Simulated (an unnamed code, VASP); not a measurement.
# Sn3Ge29 (Ge0.894Sn0.106, diamond-type) in two plane-wave programs

One calculation is typed for both programs; each brings its own data sets. How far apart do they land? The cell is invented: As first built, before any earlier steps moved the atoms or strained the cell (in the runner's words): 1x2x2 conventional cells of the Ge type (32 atoms: 29 Ge, 3 Sn); Ge/Sn share their sites, the best of 600 random draws by like-pair counts in two shells; start lattice by linear mixing of the end members' cells; atoms moved at random by 0.02 A. It may not be a known or stable phase. The cell is taken from a series of runs on this material, whose earlier steps may have relaxed, scaled, displaced or heated it; both programs get it as it stands.

Main program and level: unnamed code; plane waves, with VASP 6.6.1 beside it; PBE.

## (1) The structure

The cell holds 32 atoms: 29 Ge and 3 Sn. Its edges and angles: a = 5.839 Å, b = 11.709 Å, c = 11.694 Å, α = 90.0°, β = 90.0°, γ = 90.0°. It derives from Ge (Ge type, space group 227), repeated 1×2×2. As first built, before any earlier steps moved the atoms or strained the cell (in the runner's words): 1x2x2 conventional cells of the Ge type (32 atoms: 29 Ge, 3 Sn); Ge/Sn share their sites, the best of 600 random draws by like-pair counts in two shells; start lattice by linear mixing of the end members' cells; atoms moved at random by 0.02 A.

## (2) the unnamed code: single point, PBE

The unnamed code runs on its default PAW (the set named soft_2) files.

A single point takes one fixed geometry, so differences don't come from the geometry; what else differs is listed under the comparison.

Input file input.yaml:

```yaml
crystal:
  lattice:
    - [5.83862, -0.00063, -0.00116]
    - [-0.00127, 11.70902, -0.00477]
    - [-0.00232, -0.00477, 11.69438]
  atoms:
    - { symbol: Ge, position: [0.24898, 0.37786, 0.12324] }
    - { symbol: Ge, position: [0.99956, 0.25152, 0.99795] }
    - { symbol: Ge, position: [0.50088, 0.00023, 0.99674] }
    - { symbol: Ge, position: [0.75243, 0.38199, 0.37279] }
    - { symbol: Ge, position: [0.51392, 0.2598, 0.24285] }
    - { symbol: Ge, position: [0.73872, 0.13164, 0.11554] }
    - { symbol: Ge, position: [0.01436, 0.99316, 0.75725] }
    - { symbol: Ge, position: [0.24866, 0.38165, 0.62827] }
    - { symbol: Ge, position: [0.9997, 0.26481, 0.50184] }
    - { symbol: Ge, position: [0.24821, 0.12446, 0.87772] }
    - { symbol: Ge, position: [0.49919, 0.98525, 0.50433] }
    - { symbol: Ge, position: [0.74868, 0.37736, 0.87603] }
    - { symbol: Ge, position: [0.48536, 0.25577, 0.75678] }
    - { symbol: Ge, position: [0.00248, 0.50181, 0.24909] }
    - { symbol: Ge, position: [0.26297, 0.86713, 0.11794] }
    - { symbol: Ge, position: [0.00219, 0.74639, 0.99878] }
    - { symbol: Ge, position: [0.24819, 0.62345, 0.3751] }
    - { symbol: Ge, position: [0.50046, 0.50145, 0.00015] }
    - { symbol: Ge, position: [0.73786, 0.86177, 0.37996] }
    - { symbol: Ge, position: [0.49844, 0.74358, 0.24939] }
    - { symbol: Ge, position: [0.75284, 0.62378, 0.12496] }
    - { symbol: Ge, position: [0.99757, 0.50171, 0.75161] }
    - { symbol: Ge, position: [0.24837, 0.86794, 0.62899] }
    - { symbol: Ge, position: [0.99936, 0.74483, 0.50259] }
    - { symbol: Ge, position: [0.25031, 0.62366, 0.8749] }
    - { symbol: Ge, position: [0.4998, 0.50173, 0.50048] }
    - { symbol: Ge, position: [0.75358, 0.8728, 0.87653] }
    - { symbol: Ge, position: [0.50259, 0.74719, 0.75177] }
    - { symbol: Ge, position: [0.74977, 0.6234, 0.62665] }
    - { symbol: Sn, position: [0.98496, 0.99356, 0.2439] }
    - { symbol: Sn, position: [0.26358, 0.13068, 0.37838] }
    - { symbol: Sn, position: [0.75208, 0.12431, 0.62922] }
kpoints:
  mp_grid: { grid: [4, 2, 2] }
hamiltonian:
  xc: pbe
scf:
  occupations: { method: fermi_dirac, width: 0.01 }
output:
  forces: true
  stress: true
  eigenvalues: true
basis:
  ecutwfc: "300 eV"
```

The run is started by

```
dft run input.yaml --threads 8 --pin off --max-ram 15360MiB --backend cpu --events-out ev --progress --plain --runs-dir out
```

Numbers of over 12 decimals in the logs are rounded to 6 here.

Log:

```text
Warning: basis.ecutwfc = 300 eV is below the records' recommended 420 eV, and the density's cutoff is lower with it unless basis.ecutrho_ratio is high enough to keep the records' density cutoff: compare with a run at a higher cutoff
Engine: dft, aarch64-unknown-linux-gnu
Pseudopotentials: kind: paw
Pseudopotential: Ge, paw, valence charge 14, recommended cutoff 420 eV (normal), Ge.paw
Pseudopotential: Sn, paw, valence charge 14, recommended cutoff 420 eV (normal), Sn.paw
Functional definition: PBE
  parameter kappa = 0.804
  parameter beta = 0.066725
  exchange = pbe_x(kappa = kappa, mu = beta*pi^2/3)
  correlation = pbe_c(beta = beta)
Crystal: 32 atoms, lattice volume = 799.480 Å³
Basis set: ecut = 300 eV, 9467 PW (Γ), exchange–correlation on 72×144×144 points (8 copies of the dense FFT grid, shifted against one another)
Bands: 269, of which v1, the nominal top of the filled ones, is band 224 counted from 1 (223 counted from 0)
Symmetry: 1 space group operations
Space group: P1 (ITA 1), of the structure as read, at distance tolerance 9.3e-5 Å
k-points: 12 of 16 (time reversal used)
Non-local potential: Ge, projectors of the file, l = 0: 2, l = 1: 2, l = 2: 3, l = 3: 1
Non-local potential: Sn, projectors of the file, l = 0: 2, l = 1: 2, l = 2: 2, l = 3: 2
PAW form: soft (Blöchl's): semilocal exchange-correlation on the pseudo side does not see the compensation charge
PAW one-centre angular grid: Ge, 590 points (default); XC on 64 Gauss nodes
PAW one-centre angular grid: Sn, 590 points (default); XC on 64 Gauss nodes
Initial density: superposition of atomic densities (neutral atoms: chi_scale 0, normalization atom), corrected by the library's trained network
Initial wavefunctions: pseudopotential atomic-orbital guess
Functional: x = pbe(κ = 0.804, μ = 0.219515), c = pbe(β = 0.066725)
SCF iter   1: F=—  HF=-142622.495554 eV  |F-HF|=—  |Δ(HF+E_count)|=         —  Δρ=2.02e-3  dr2=4.92e-2  ethr=1.77e-3  ⟨swp⟩=6.0  Hψ=11556  notcnv=0  defer=2
preconditioner: auto → Resta (q_TF=auto, 2.477 Å⁻¹)  ε∞=2.6  [insulator: Δε(μ)=0.108 eV  Ē_g=21.926 eV  σ=0.010 eV  W_gap=0.99  n_scr=224 (ndim 8)  ℏωp=27.8 eV  f_vac=0.089  D(μ)=0.13/eV (n_scr^D=0)  ε∞_Penn≈2.6]
SCF iter   2: F=—  HF=-142622.359515 eV  |F-HF|=—  |Δ(HF+E_count)|=   1.36e-1  Δρ=2.05e-3  dr2=2.77e-2  ethr=1.10e-5  ⟨swp⟩=2.2  Hψ=6499  notcnv=0  defer=452
SCF iter   3: F=—  HF=-142622.360259 eV  |F-HF|=—  |Δ(HF+E_count)|=   7.44e-4  Δρ=9.87e-4  dr2=1.76e-2  ethr=6.17e-6  ⟨swp⟩=2.4  Hψ=3375  notcnv=0  defer=344
automatic band count: iteration 3 solves 260 bands in place of 269: the levels show a gap, and the empty bands left out lie too high to hold charge; the band table lists the bands solved (type scf.n_extra_bands for more)
SCF iter   4: F=—  HF=-142622.359006 eV  |F-HF|=—  |Δ(HF+E_count)|=   1.25e-3  Δρ=3.78e-4  dr2=4.70e-3  ethr=3.93e-6  ⟨swp⟩=2.1  Hψ=3353  notcnv=0  defer=344
SCF iter   5: F=—  HF=-142622.358610 eV  |F-HF|=—  |Δ(HF+E_count)|=   3.96e-4  Δρ=1.13e-4  dr2=2.11e-4  ethr=1.05e-6  ⟨swp⟩=2.0  Hψ=3265  notcnv=0  defer=344
SCF iter   6: F=—  HF=-142622.358731 eV  |F-HF|=—  |Δ(HF+E_count)|=   1.21e-4  Δρ=4.93e-5  dr2=6.26e-5  ethr=4.71e-8  ⟨swp⟩=2.0  Hψ=3849  notcnv=0  defer=344
SCF iter   7: F=—  HF=-142622.359120 eV  |F-HF|=—  |Δ(HF+E_count)|=   3.89e-4  Δρ=1.91e-5  dr2=2.10e-5  ethr=1.40e-8  ⟨swp⟩=2.4  Hψ=4688  notcnv=0  defer=344
SCF iter   8: F=—  HF=-142622.359121 eV  |F-HF|=—  |Δ(HF+E_count)|=   1.33e-6  Δρ=8.25e-6  dr2=2.18e-6  ethr=4.69e-9  ⟨swp⟩=2.0  Hψ=3299  notcnv=0  defer=344
SCF iter   9: F=-142622.359122 eV  HF=-142622.359122 eV  |F-HF|=1.94e-7  |Δ(HF+E_count)|=   7.62e-7  Δρ=3.23e-6  dr2=8.94e-8  ethr=2.23e-11  ⟨swp⟩=8.0  Hψ=12598  notcnv=0
SCF 1 converged in 9 iterations: F = -142622.359122 eV  dr2 = 8.94e-8
  greatest PAW one-centre occupation: 0.997 electrons in one spin orbital (limit 2), on the Ge atom at site 2 (counted from 0), in its partial waves of l = 2
SCF converged after 9 iterations
Free energy (F): -142622.359122 eV
Harris-Foulkes:  -142622.359122 eV  (|F-HF|=1.94e-7)
Internal energy: -142622.359039 eV  (E = F + TS)
E sigma→0 (E₀):  -142622.359080 eV
Entropy (-TS):   -0.000083 eV (-0.003 meV/atom)
Fermi energy:    7.733462 eV
--- Per-component energies (eV) ---
  E_band       = -5028.367459
  E_kinetic    = 3773.330150
  E_local      = -76837.682408  (includes V_loc(G=0)·N_el)
  E_nonlocal   = 12125.163942
  E_hartree    = 34188.183684
  E_xc         = -3325.958153
  E_vxc        = -2144.389778  (∫ρ·V_xc dr)
  E_paw        = -71067.760234  (= ΣΔE_a)
  E_vpaw       = -10321.002271  (= ΣTr[D̂ρ^β])
  E_aug_tail   = -0.204209  (compensation charges beyond the density's cutoff)
  E_ewald      = -41477.431811
  E_smearing   = -0.000083  (= −TS)
  E_closure    = -0.000000  (closes the sum)
  Σ components = -142622.359122   (vs F -142622.359122, Δ=0.00e0)
[...]
k-point 1: bands = [... 220 lower, 6.9429, 7.0126, 7.0709, 7.1493, 8.4325, 8.4516, 9.2973, 9.3547, ... 32 higher]
  k-point 2: bands = [... 220 lower, 6.9305, 6.9954, 7.1003, 7.1983, 8.4198, 8.4369, 9.2682, 9.3387, ... 32 higher]
  k-point 11: bands = [... 220 lower, 6.2700, 6.3329, 6.3548, 6.5131, 9.0523, 9.0774, 9.0930, 9.1199, ... 32 higher]
```

Wall time 26 s (8 threads of Arm Neoverse V2, shared host); peak memory 4.1 GiB.

The run ends at a pressure of 0.19 GPa, with forces up to 0.021 eV/Å.

## (3) VASP: single point, PBE

The same cell, functional, mesh and smearing now go to VASP, with its own data sets.

Lines of VASP's logs that name or quote its potential files are left out.

Input file INCAR:

```
SYSTEM = Sn3Ge29
PREC = Accurate
ENCUT = 500
EDIFF = 1E-06
NELM = 120
ISMEAR = -1
SIGMA = 0.01
LREAL = Auto
ALGO = Normal
GGA = PE
NBANDS = 260
LORBIT = 11
LWAVE = .FALSE.
LCHARG = .FALSE.
ISIF = 2
LASPH = .TRUE.
GGA_COMPAT = .FALSE.
KPAR = 4
```

Input file POSCAR:

```
Sn3Ge29
1.0
    5.8386200000     -0.0006300000     -0.0011600000
   -0.0012700000     11.7090200000     -0.0047700000
   -0.0023200000     -0.0047700000     11.6943800000
Ge Sn
29 3
Direct
    0.2489800000      0.3778600000      0.1232400000
    0.9995600000      0.2515200000      0.9979500000
    0.5008800000      0.0002300000      0.9967400000
    0.7524300000      0.3819900000      0.3727900000
    0.5139200000      0.2598000000      0.2428500000
    0.7387200000      0.1316400000      0.1155400000
    0.0143600000      0.9931600000      0.7572500000
    0.2486600000      0.3816500000      0.6282700000
    0.9997000000      0.2648100000      0.5018400000
    0.2482100000      0.1244600000      0.8777200000
    0.4991900000      0.9852500000      0.5043300000
    0.7486800000      0.3773600000      0.8760300000
    0.4853600000      0.2557700000      0.7567800000
    0.0024800000      0.5018100000      0.2490900000
    0.2629700000      0.8671300000      0.1179400000
    0.0021900000      0.7463900000      0.9987800000
    0.2481900000      0.6234500000      0.3751000000
    0.5004600000      0.5014500000      0.0001500000
    0.7378600000      0.8617700000      0.3799600000
    0.4984400000      0.7435800000      0.2493900000
    0.7528400000      0.6237800000      0.1249600000
    0.9975700000      0.5017100000      0.7516100000
    0.2483700000      0.8679400000      0.6289900000
    0.9993600000      0.7448300000      0.5025900000
    0.2503100000      0.6236600000      0.8749000000
    0.4998000000      0.5017300000      0.5004800000
    0.7535800000      0.8728000000      0.8765300000
    0.5025900000      0.7471900000      0.7517700000
    0.7497700000      0.6234000000      0.6266500000
    0.9849600000      0.9935600000      0.2439000000
    0.2635800000      0.1306800000      0.3783800000
    0.7520800000      0.1243100000      0.6292200000
```

Input file KPOINTS:

```
Automatic mesh
0
Gamma
4 2 2
0 0 0
```

The projector-augmented-wave data sets are Ge_d and Sn_d (PBE family, release 64).

The run is started by

```
mpirun -np 4 vasp_std
```

Log:

```text
[banner, memory and clock lines left out]
running    4 mpi-ranks, on    1 nodes
[...]
LDA part: xc-table for (Slater+PW92), standard interpolation
 POSCAR, INCAR and KPOINTS ok, starting setup
[...]
entering main loop
       N       E                     dE             d eps       ncg     rms          rms(c)
DAV:   1     0.769797977850E+04    0.76980E+04   -0.17419E+05  6896   0.444E+03
DAV:   2     0.177577907205E+04   -0.59222E+04   -0.57259E+04  6240   0.113E+03
DAV:   3     0.151190315295E+03   -0.16246E+04   -0.15594E+04  6256   0.319E+02
DAV:   4    -0.120930151833E+03   -0.27212E+03   -0.25528E+03  6992   0.127E+02
[...]
DAV:  14    -0.141763450277E+03   -0.19980E-04   -0.19347E-04  7432   0.113E-01    0.462E-03
DAV:  15    -0.141763454201E+03   -0.39239E-05   -0.39925E-05  5784   0.429E-02    0.409E-03
DAV:  16    -0.141763454682E+03   -0.48072E-06   -0.91757E-06  5368   0.604E-02
   1 F= -.14176345E+03 E0= -.14176341E+03  d E =-.848217E-04
```

Hardware: 4 MPI ranks of AMD EPYC 9R45 (Zen 5), shared host.

From OUTCAR (step 3):

```text
  Total        0.8310404      0.2607588      0.3422763     -0.0400280     -0.0242690      0.1307418
  in kB        1.6654241      0.5225667      0.6859295     -0.0802170     -0.0486356      0.2620096
  external PRESSURE =       0.9579734 kB  Pullay stress =       0.0000000 kB

 POSITION                                       TOTAL-FORCE (eV/Angst)
 -----------------------------------------------------------------------------------
      1.45293      4.42363      1.43912        -0.021039     -0.009674     -0.002278
      5.83342      2.93966     11.66805         0.013014      0.002556     -0.000456
      2.92214     -0.00238     11.65567        -0.001646      0.008829      0.001265
      4.39180      4.47048      4.35685        -0.007858     -0.008169      0.005135
      2.99969      3.04052      2.83814         0.005445     -0.000830      0.000805
      4.31267      1.54036      1.34968        -0.001152     -0.006608      0.007589
      0.08082     11.62531      8.85082         0.002523      0.014358     -0.000790
      1.44989      4.46559      7.34512         0.021489     -0.009140      0.002832
      5.83537      3.09764      5.86628        -0.011937     -0.008568     -0.003779
      1.44701      1.45296     10.26351        -0.002349      0.001988     -0.005369
      2.91216     11.53359      5.89255        -0.000353      0.021387     -0.002443
      4.36875      4.41387     10.24196         0.012007     -0.009495     -0.005490
      2.83175      2.99090      8.84829        -0.008342     -0.006017     -0.001808
      0.01326      5.87451      2.91056         0.007476      0.015819     -0.008425
[...]
-----------------------------------------------------------------------------------
    total drift:                                0.006883     -0.010874      0.000232

  FREE ENERGIE OF THE ION-ELECTRON SYSTEM (eV)
  ---------------------------------------------------
  free  energy   TOTEN  =      -141.7634546816 eV

  energy  without entropy=     -141.7633698600  energy(sigma->0) =     -141.76341227

[... 3 further parts left out ...]
[key lines of the parts left out:]
E-fermi :   4.5141
```

The run ends at a pressure of 0.10 GPa, with forces up to 0.024 eV/Å.

## (4) Differences

Known differences besides the potentials themselves: the cutoff is 300 eV in the unnamed code and 500 eV in VASP (PREC = Accurate, projectors in real space); the unnamed code's log warns that its cutoff lies below the recommended one. Total energies have different zeros and are not compared.

The two programs side by side:

| quantity | unnamed code | VASP | difference |
| --- | --- | --- | --- |
| pressure (GPa) | 0.19 | 0.10 | +0.10 |

The largest component of a force difference here is 22 meV/Å.

## (5) Results

| Property | Result |
| --- | --- |
| difference in pressure (single point, PBE) | 0.095 GPa |

In words: The difference in pressure is 0.095 GPa (single point, PBE), within the 1 GPa picked in this series as the mark of a large difference. Such differences can come from data sets, numerical settings and the points named under the comparisons, not from the functional's error against experiment.

[Lines on the potential files, build, host, timing and source positions are cut from VASP's logs without a mark.]

[Logs are printed without paths, hosts, clocks, repeated set-up lines and the standing remarks that a program may print on its own settings, such as how far it seeks lower states.]

[Hosts, paths, dates, database ids (printed as entryN), source tags and the programs' standing remarks are cut or masked in the printed files.]

[VASP runs that did not converge can be left out without a line of their own.]
